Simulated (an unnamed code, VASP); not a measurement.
# TiNi in two plane-wave programs, part 2 of 2

Wanted: the spread between two codes on one cell, functional and k mesh.  The cell comes out of the VASP series on this material, whose earlier steps may have relaxed, scaled or displaced it; both programs get it as it stands.

VASP 6.6.1 and the unnamed code.

So far: The starting structure; VASP: relaxation of cell and atoms, PBEsol with D3(BJ).

## (3) the unnamed code: relaxation of cell and atoms, PBEsol with D3(BJ)

Level of this step: the unnamed code beside VASP: Kohn-Sham DFT, plane waves, PBEsol with D3(BJ) (unnamed code).

The unnamed code runs on its default PAW (the set named soft_2) files.

The same cell, functional, mesh and smearing now go to the unnamed code, which takes its cutoff from its data sets.

The input, input.yaml:

```yaml
crystal:
  lattice:
    - [2.8262689358, 0.0, -0.0377521092]
    - [0.0, 3.9622292655, 0.0]
    - [-0.6923666458, 0.0, 4.5423080742]
  atoms:
    - { symbol: Ni, position: [0.0477741109, 0.75, 0.1724129195], spin: 1.0 }
    - { symbol: Ni, position: [0.9522258891, 0.25, 0.8275870805], spin: 1.0 }
    - { symbol: Ti, position: [0.5974290154, 0.25, 0.2869139714], spin: 1.0 }
    - { symbol: Ti, position: [0.4025709846, 0.75, 0.7130860286], spin: 1.0 }
hamiltonian:
  xc: pbesol
  pseudopotentials: { kind: paw }
  dispersion: d3bj
magnetization:
  spin_polarized: true
kpoints:
  mp_grid: { grid: [12, 10, 8] }
scf:
  occupations: { method: methfessel_paxton, width: 0.15 }
relax:
  f_tol: 0.01
  max_steps: 60
  cell: { stress_tol: 0.05 }
output:
  forces: true
  stress: true
```

Launch:

```sh
dft run input.yaml --threads 4 --pin off --max-ram 9216MiB --backend cpu --events-out ev --progress --plain --runs-dir out
```

Numbers of over 12 decimals in the logs are rounded to 6 here.

Log:

```text
Engine: dft, aarch64-unknown-linux-gnu
Pseudopotentials: kind: paw
Pseudopotential: Ni, paw, valence charge 18, recommended cutoff 420 eV (normal), Ni.paw
Pseudopotential: Ti, paw, valence charge 12, recommended cutoff 420 eV (normal), Ti.paw
Functional definition: PBEsol
  exchange = pbesol_x
  correlation = pbesol_c
Crystal: 4 atoms, lattice volume = 50.763 Å³
Basis set: ecut = 420 eV, 1001 PW (Γ), exchange–correlation on 40×54×64 points (8 copies of the dense FFT grid, shifted against one another)
Bands: 39, of which v1, the nominal top of the filled ones, is band 30 counted from 1 (29 counted from 0)
Symmetry: 4 space group operations
Space group: P21/m (ITA 11), of the structure as read, at distance tolerance 3.7e-5 Å
Magnetic group: BNS 11.50 (UNI 57), of the structure as read, at distance tolerance 3.7e-5 Å
k-points: 300 of 960
Non-local potential: Ni, projectors of the file, l = 0: 3, l = 1: 2, l = 2: 3, l = 3: 1
Non-local potential: Ti, projectors of the file, l = 0: 3, l = 1: 2, l = 2: 3, l = 3: 1
PAW form: soft (Blöchl's): semilocal exchange-correlation on the pseudo side does not see the compensation charge
PAW frozen core: Ni, regenerated for the run's functional, and the local potential with it (the file was generated under x = pbe(κ = 0.804, μ = 0.219515), c = pbe(β = 0.066725))
PAW frozen core: Ti, regenerated for the run's functional, and the local potential with it (the file was generated under x = pbe(κ = 0.804, μ = 0.219515), c = pbe(β = 0.066725))
PAW one-centre angular grid: Ni, 590 points (default); XC on 64 Gauss nodes
PAW one-centre angular grid: Ti, 590 points (default); XC on 64 Gauss nodes
Initial density: superposition of atomic densities (chi_scale 0.1, normalization cell)
Starting moments: Σ|m| = 4 μB on 4 of 4 sites
Initial wavefunctions: pseudopotential atomic-orbital guess
Functional: x = pbesol(κ = 0.804, μ = 0.123457), c = pbesol(β = 0.046)
SCF iter   1: F=—  HF=-16559.894375 eV  |F-HF|=—  |Δ(HF+E_count)|=         —  Δρ=9.54e-2 (↑9.54e-2 ↓3.49e-2)  dr2=3.50e0  dr2_m=1.30e0  M=1.661 μB ∫|m|=1.670 μB  β_m=0.30  ethr=3.10e-3  ⟨swp⟩=3.8  Hψ=70795  notcnv=0
Mixer restart at iter 1: flushing history
preconditioner: auto → Kerker (q_TF=auto, 2.805 Å⁻¹)  [metal: Δε(μ)=0.002 eV  Ē_g=5.458 eV  σ=0.150 eV  W_gap=0.01  n_scr=18 (ndim 8)  ℏωp=27.6 eV  f_vac=0.000  D(μ)=3.68/eV (n_scr^D=40)]
spin=Collinear: Kerker preconditioning applied to the charge; magnetization (m = ρ↑ − ρ↓) channel mixes plain (no charge-response kernel on spin).
SCF iter   2: F=—  HF=-16559.017486 eV  |F-HF|=—  |Δ(HF+E_count)|=   8.77e-1  Δρ=5.37e-2 (↑5.37e-2 ↓4.99e-2)  dr2=1.94e0  dr2_m=9.21e-1  M=1.423 μB ∫|m|=1.430 μB  β_m=0.46  ethr=3.10e-3  ⟨swp⟩=2.0  Hψ=39603  notcnv=0  defer=869
SCF iter   3: F=—  HF=-16560.294498 eV  |F-HF|=—  |Δ(HF+E_count)|=    1.28e0  Δρ=3.96e-2 (↑3.70e-2 ↓3.96e-2)  dr2=7.48e-1  dr2_m=5.83e-1  M=1.056 μB ∫|m|=1.066 μB  β_m=0.52  ethr=3.10e-3  ⟨swp⟩=2.7  Hψ=36859  notcnv=0  defer=869
SCF iter   4: F=—  HF=-16561.461798 eV  |F-HF|=—  |Δ(HF+E_count)|=    1.17e0  Δρ=2.92e-2 (↑1.36e-2 ↓2.92e-2)  dr2=3.60e-1  dr2_m=1.80e-1  M=0.513 μB ∫|m|=0.523 μB  β_m=0.79  ethr=1.25e-3  ⟨swp⟩=2.1  Hψ=32955  notcnv=0  defer=815
SCF iter   5: F=—  HF=-16561.580734 eV  |F-HF|=—  |Δ(HF+E_count)|=   1.19e-1  Δρ=1.40e-2 (↑1.40e-2 ↓1.27e-2)  dr2=2.63e-1  dr2_m=5.18e-4  M=-0.001 μB ∫|m|=0.022 μB  β_m=0.90  ethr=5.99e-4  ⟨swp⟩=2.2  Hψ=36636  notcnv=0  defer=807
SCF iter   6: F=—  HF=-16561.650388 eV  |F-HF|=—  |Δ(HF+E_count)|=         —  Δρ=1.24e-2 (↑1.24e-2 ↓1.11e-2)  dr2=1.95e-1  dr2_m=4.12e-4  M=0.009 μB ∫|m|=0.014 μB  β_m=0.90  ethr=4.38e-4  ⟨swp⟩=2.0  Hψ=30707  notcnv=0  defer=776
Mixer restart at iter 6: flushing history
SCF iter   7: F=—  HF=-16561.777737 eV  |F-HF|=—  |Δ(HF+E_count)|=   1.27e-1  Δρ=2.46e-2 (↑2.41e-2 ↓2.46e-2)  dr2=6.92e-1  dr2_m=4.74e-5  M=0.003 μB ∫|m|=0.005 μB  β_m=0.59  ethr=3.25e-4  ⟨swp⟩=2.0  Hψ=46033  notcnv=0  defer=777  recentre
SCF iter   8: F=—  HF=-16561.632217 eV  |F-HF|=—  |Δ(HF+E_count)|=   1.46e-1  Δρ=4.53e-3 (↑4.53e-3 ↓3.84e-3)  dr2=2.65e-2  dr2_m=1.01e-4  M=0.004 μB ∫|m|=0.007 μB  β_m=0.55  ethr=3.25e-4  ⟨swp⟩=2.0  Hψ=50577  notcnv=0  defer=772
SCF iter   9: F=—  HF=-16561.629187 eV  |F-HF|=—  |Δ(HF+E_count)|=   3.03e-3  Δρ=2.55e-4 (↑2.24e-4 ↓2.55e-4)  dr2=3.82e-5  dr2_m=8.70e-6  M=0.002 μB ∫|m|=0.003 μB  β_m=0.78  ethr=4.42e-5  ⟨swp⟩=2.0  Hψ=30319  notcnv=0  defer=774
SCF iter  10: F=—  HF=-16561.629373 eV  |F-HF|=—  |Δ(HF+E_count)|=   1.86e-4  Δρ=2.84e-4 (↑1.91e-4 ↓2.84e-4)  dr2=6.78e-5  dr2_m=1.75e-6  M=0.001 μB ∫|m|=0.001 μB  β_m=0.77  ethr=6.36e-8  ⟨swp⟩=2.0  Hψ=40427  notcnv=0  defer=774
SCF iter  11: F=—  HF=-16561.611894 eV  |F-HF|=—  |Δ(HF+E_count)|=         —  Δρ=4.45e-4 (↑4.45e-4 ↓4.29e-4)  dr2=3.55e-4  dr2_m=2.47e-7  M=0.000 μB ∫|m|=0.001 μB  β_m=0.77  ethr=6.36e-8  ⟨swp⟩=2.0  Hψ=31496  notcnv=0  defer=774
Mixer restart at iter 11: flushing history
iteration 11: the input's own smearing fills from here on; a Gaussian of 0.15 eV has filled iterations ahead of it
[...]
SCF iter  17: F=-16561.611824 eV  HF=-16561.611824 eV  |F-HF|=4.16e-9  |Δ(HF+E_count)|=   4.01e-8  S|Δr|=    0.00e0  Δρ=2.55e-6 (↑2.55e-6 ↓2.41e-6)  dr2=7.59e-9  dr2_m=3.40e-12  M=0.000 μB ∫|m|=0.000 μB  ethr=1.67e-10  ⟨swp⟩=3.0  Hψ=73950  notcnv=0
WARN: the starting moments were not kept: the SCF closed with an absolute magnetisation of 1.7e-6 μB, where they sum to 4 μB in size (4 sites). That is at most 0.1 of that sum. Measured as dr2_m measures the in/out step, that magnetisation stands 2.2e-12 eV from none, at or under the dr2_threshold of 1.0e-7 eV: it is no larger than a step whose dr2_m would equal this threshold. The system may hold no moment; this SCF [...]
SCF 1 converged in 17 iterations: F = -16561.611824 eV  dr2 = 7.59e-9
  greatest PAW one-centre occupation: 1.000 electrons in one spin orbital (limit 2), on the Ni atom at site 1 (counted from 0), in its partial waves of l = 1
relax step   1: F+E_penalty+E_count = -16561.61182361 eV  Δ(F+E_penalty+E_count) = +0.000e0 eV  max|allowed force component| = 1.261e-2 eV/Å  Δτ_max = 0.0000 Å  P = +0.449 GPa  Ω = 50.763 Å³  (17 SCF iters, dr2 threshold 1.00e-7 eV, accepted)
[...]
relax step   2: F+E_penalty+E_count = -16561.61206512 eV  Δ(F+E_penalty+E_count) = -2.415e-4 eV  max|allowed force component| = 1.146e-2 eV/Å  Δτ_max = 0.0025 Å  P = +0.049 GPa  Ω = 50.887 Å³  energy of the carried Pulay correction = -3.115e-5 eV  (8 SCF iters, dr2 threshold 4.00e-7 eV, accepted)
[...]
relax step   3: F+E_penalty+E_count = -16561.61210527 eV  Δ(F+E_penalty+E_count) = -4.015e-5 eV  max|allowed force component| = 6.709e-3 eV/Å  Δτ_max = 0.0007 Å  P = -0.039 GPa  Ω = 50.917 Å³  energy of the carried Pulay correction = -3.860e-5 eV  (7 SCF iters, dr2 threshold 7.71e-8 eV, accepted)
[...]
relax step   4: F+E_penalty+E_count = -16561.61214786 eV  Δ(F+E_penalty+E_count) = -4.259e-5 eV  max|allowed force component| = 7.556e-3 eV/Å  Δτ_max = 0.0043 Å  P = -0.002 GPa  Ω = 50.924 Å³  energy of the carried Pulay correction = -4.052e-5 eV  (7 SCF iters, dr2 threshold 2.05e-8 eV, accepted)
[...]
relax step   5: F+E_penalty+E_count = -16561.61216912 eV  Δ(F+E_penalty+E_count) = -2.126e-5 eV  max|allowed force component| = 5.057e-3 eV/Å  Δτ_max = 0.0015 Å  P = +0.020 GPa  Ω = 50.931 Å³  energy of the carried Pulay correction = -4.218e-5 eV  (7 SCF iters, dr2 threshold 1.57e-8 eV, accepted)
[...]
relax step   6: F+E_penalty+E_count = -16561.61220723 eV  Δ(F+E_penalty+E_count) = -3.811e-5 eV  max|allowed force component| = 5.072e-3 eV/Å  Δτ_max = 0.0000 Å  P = +0.020 GPa  Ω = 50.931 Å³  stress off target by 4.68e-2 GPa  SCF on the basis re-selected at this cell (its energy is not comparable with the rows above)  (5 SCF iters)
basis re-selected at this cell: Δ(F+E_penalty+E_count) = -3.811e-5 eV, ΔP = +0.000 GPa vs the last step (what re-selecting the basis moved, of the pressure what is left beyond the Pulay correction that the steps carried, after the strain that the cell walked since its last selection, with what the two solves' SCF thresholds leave and, on support functions, any second-order correction that the steps lacked; it is no m [...]
SCF converged after 5 iterations
Stability not checked: this state was not tested for a lower state beside it, because cold or Methfessel-Paxton smearing, or corrected tetrahedra, fill the levels in a way that the test cannot read (fill_not_monotonic; see scf.lower_state_search)
Magnetization: -0.0000 μB (30.0000 up, 30.0000 down)
Absolute magnetization: 0.0000 μB (∫|ρ↑−ρ↓|, with the PAW one-centre terms)
Spin contamination: 0.0000 ħ² per cell (⟨S²⟩ above its minimum at these occupations)
Per-site moments (μB) at R_I (Å): [(1.2724552945036666e-7, 1.015378), (1.2724552954426942e-7, 1.015378), (-8.696824338837573e-8, 1.015378), (-8.696824325336713e-8, 1.015378)]
Free energy (F): -16561.612207 eV
Harris-Foulkes:  -16561.612207 eV  (|F-HF|=1.46e-11)
Internal energy: -16561.615915 eV  (E = F + TS)
E sigma→0 (E₀):  -16561.613134 eV
Entropy (-TS):   0.003708 eV (0.927 meV/atom)
Fermi energy:    17.159341 eV
Step filling:    the computed levels leave a gap of 0.0023 eV = 0.0 smearing widths at the electron count; against every level under it full and every level over it empty, smearing changes F+E_penalty+E_count by +1.205 meV and its σ→0 estimate by +0.278 meV
--- Per-component energies (eV) ---
  E_band       = -849.648973
  E_kinetic    = 1118.919346
  E_local      = -9189.314279  (includes V_loc(G=0)·N_el)
  E_nonlocal   = 1282.052720
  E_hartree    = 3892.388846
  E_xc         = -367.246969
  E_vxc        = -468.167743  (∫ρ·V_xc dr)
  E_paw        = -5229.092209  (= ΣΔE_a)
  E_vpaw       = -1377.917675  (= ΣTr[D̂ρ^β])
  E_aug_tail   = 0.001143  (compensation charges beyond the density's cutoff)
  E_ewald      = -8067.743253
  E_disp       = -2.254607  (pairwise vdW)
  E_core_change = 0.673346  (= ΣΔE_core)
  E_smearing   = 0.003708  (= −TS)
  E_closure    = -0.000000  (closes the sum)
  Σ components = -16561.612207   (vs F -16561.612207, Δ=0.00e0)
--- Forces (eV/Å), atoms counted from 1 ---
  atom   1  Ni     0.00152331    -0.00000000    -0.00220422
  atom   2  Ni    -0.00152331     0.00000000     0.00220422
  atom   3  Ti    -0.00033410     0.00000000     0.00507156
  atom   4  Ti     0.00033410    -0.00000000    -0.00507156
  max |Σ_I F_I| component: 0.00e0 eV/Å
--- Stress (GPa, compression-positive) ---
        0.033887      -0.000000       0.018372
       -0.000000       0.006402       0.000000
        0.018373       0.000000       0.020677
  P = ⅓ Tr σ = 0.0203 GPa (0.203 kbar)
--- Relaxed structure (5 steps of the walk, 5 accepted, 1 SCFs on fresh bases) ---
  F+E_penalty+E_count = -16561.61220723 eV   max|allowed force component| = 5.072e-3 eV/Å   (the final SCF, on the basis selected at the relaxed cell)
  cell:  # Å, volume = 50.9311 Å³
    - [2.835200, 2.469608138656128e-18, -0.048874]
    - [3.44963639427403e-18, 3.958882, -9.41760900566757e-19]
    - [-0.712329, -1.6824320036670434e-18, 4.549885]
  atoms:
    - { symbol: Ni, position: [0.050132, 0.75, 0.172552] }
    - { symbol: Ni, position: [0.949868, 0.25, 0.827448] }
    - { symbol: Ti, position: [0.598861, 0.25, 0.286134] }
    - { symbol: Ti, position: [0.401139, 0.75, 0.713866] }
```

Wall time 84 s (4 threads of Arm Neoverse V2, shared host); peak memory 1 GiB; 5.5 min of CPU time.

## (4) Side by side

Known differences besides the PAW data sets themselves: both relaxations stop at a tolerance, which leaves soft axes loose, and VASP keeps its plane-wave basis; the data sets hold 60 valence electrons in the unnamed code (default PAW (the set named soft_2) files) and 44 in VASP; the cutoff is 420 eV in the unnamed code and 450 eV in VASP; the unnamed code makes its cores anew for this functional, VASP keeps those of its PBE data sets; the unnamed code adds a Pulay correction to the stress that steers its cell, VASP none. Total energies have different zeros and are not compared.

The two programs side by side:

```
                                         quantity  unnamed  VASP  difference
                                      volume (Å³)   50.93  50.73     +0.40 %
edge a after relaxation, in the typed setting (Å)   2.836  2.826     +0.35 %
edge b after relaxation, in the typed setting (Å)   3.959  3.962     -0.08 %
edge c after relaxation, in the typed setting (Å)   4.605  4.595     +0.23 %
```

The walks stopped with 0.02 GPa left in the unnamed code and -0.06 GPa in VASP; each walk ends within a tolerance, so the volume difference is uncertain by about these residues over the bulk modulus, most in soft cells.

## (5) Results

```json
{"difference in volume (relaxation of cell and atoms, PBEsol with D3(BJ))": "0.40 %"}
```

What this shows: The difference in volume is 0.40 % (relaxation of cell and atoms, PBEsol with D3(BJ)), within the 1.2 % picked in this series as the mark of a large difference, as far as the stopping tolerances let one tell. How closely two codes agree says nothing of how well the functional describes the real material.

[Lines on the potential files, build, host, timing and source positions are cut from VASP's logs without a mark.]

[Logs are printed without paths, hosts, clocks, repeated set-up lines and the standing remarks that a program may print on its own settings, such as how far it seeks lower states.]

[Hosts, paths, dates, database ids (printed as entryN), source tags and the programs' standing remarks are cut or masked in the printed files.]
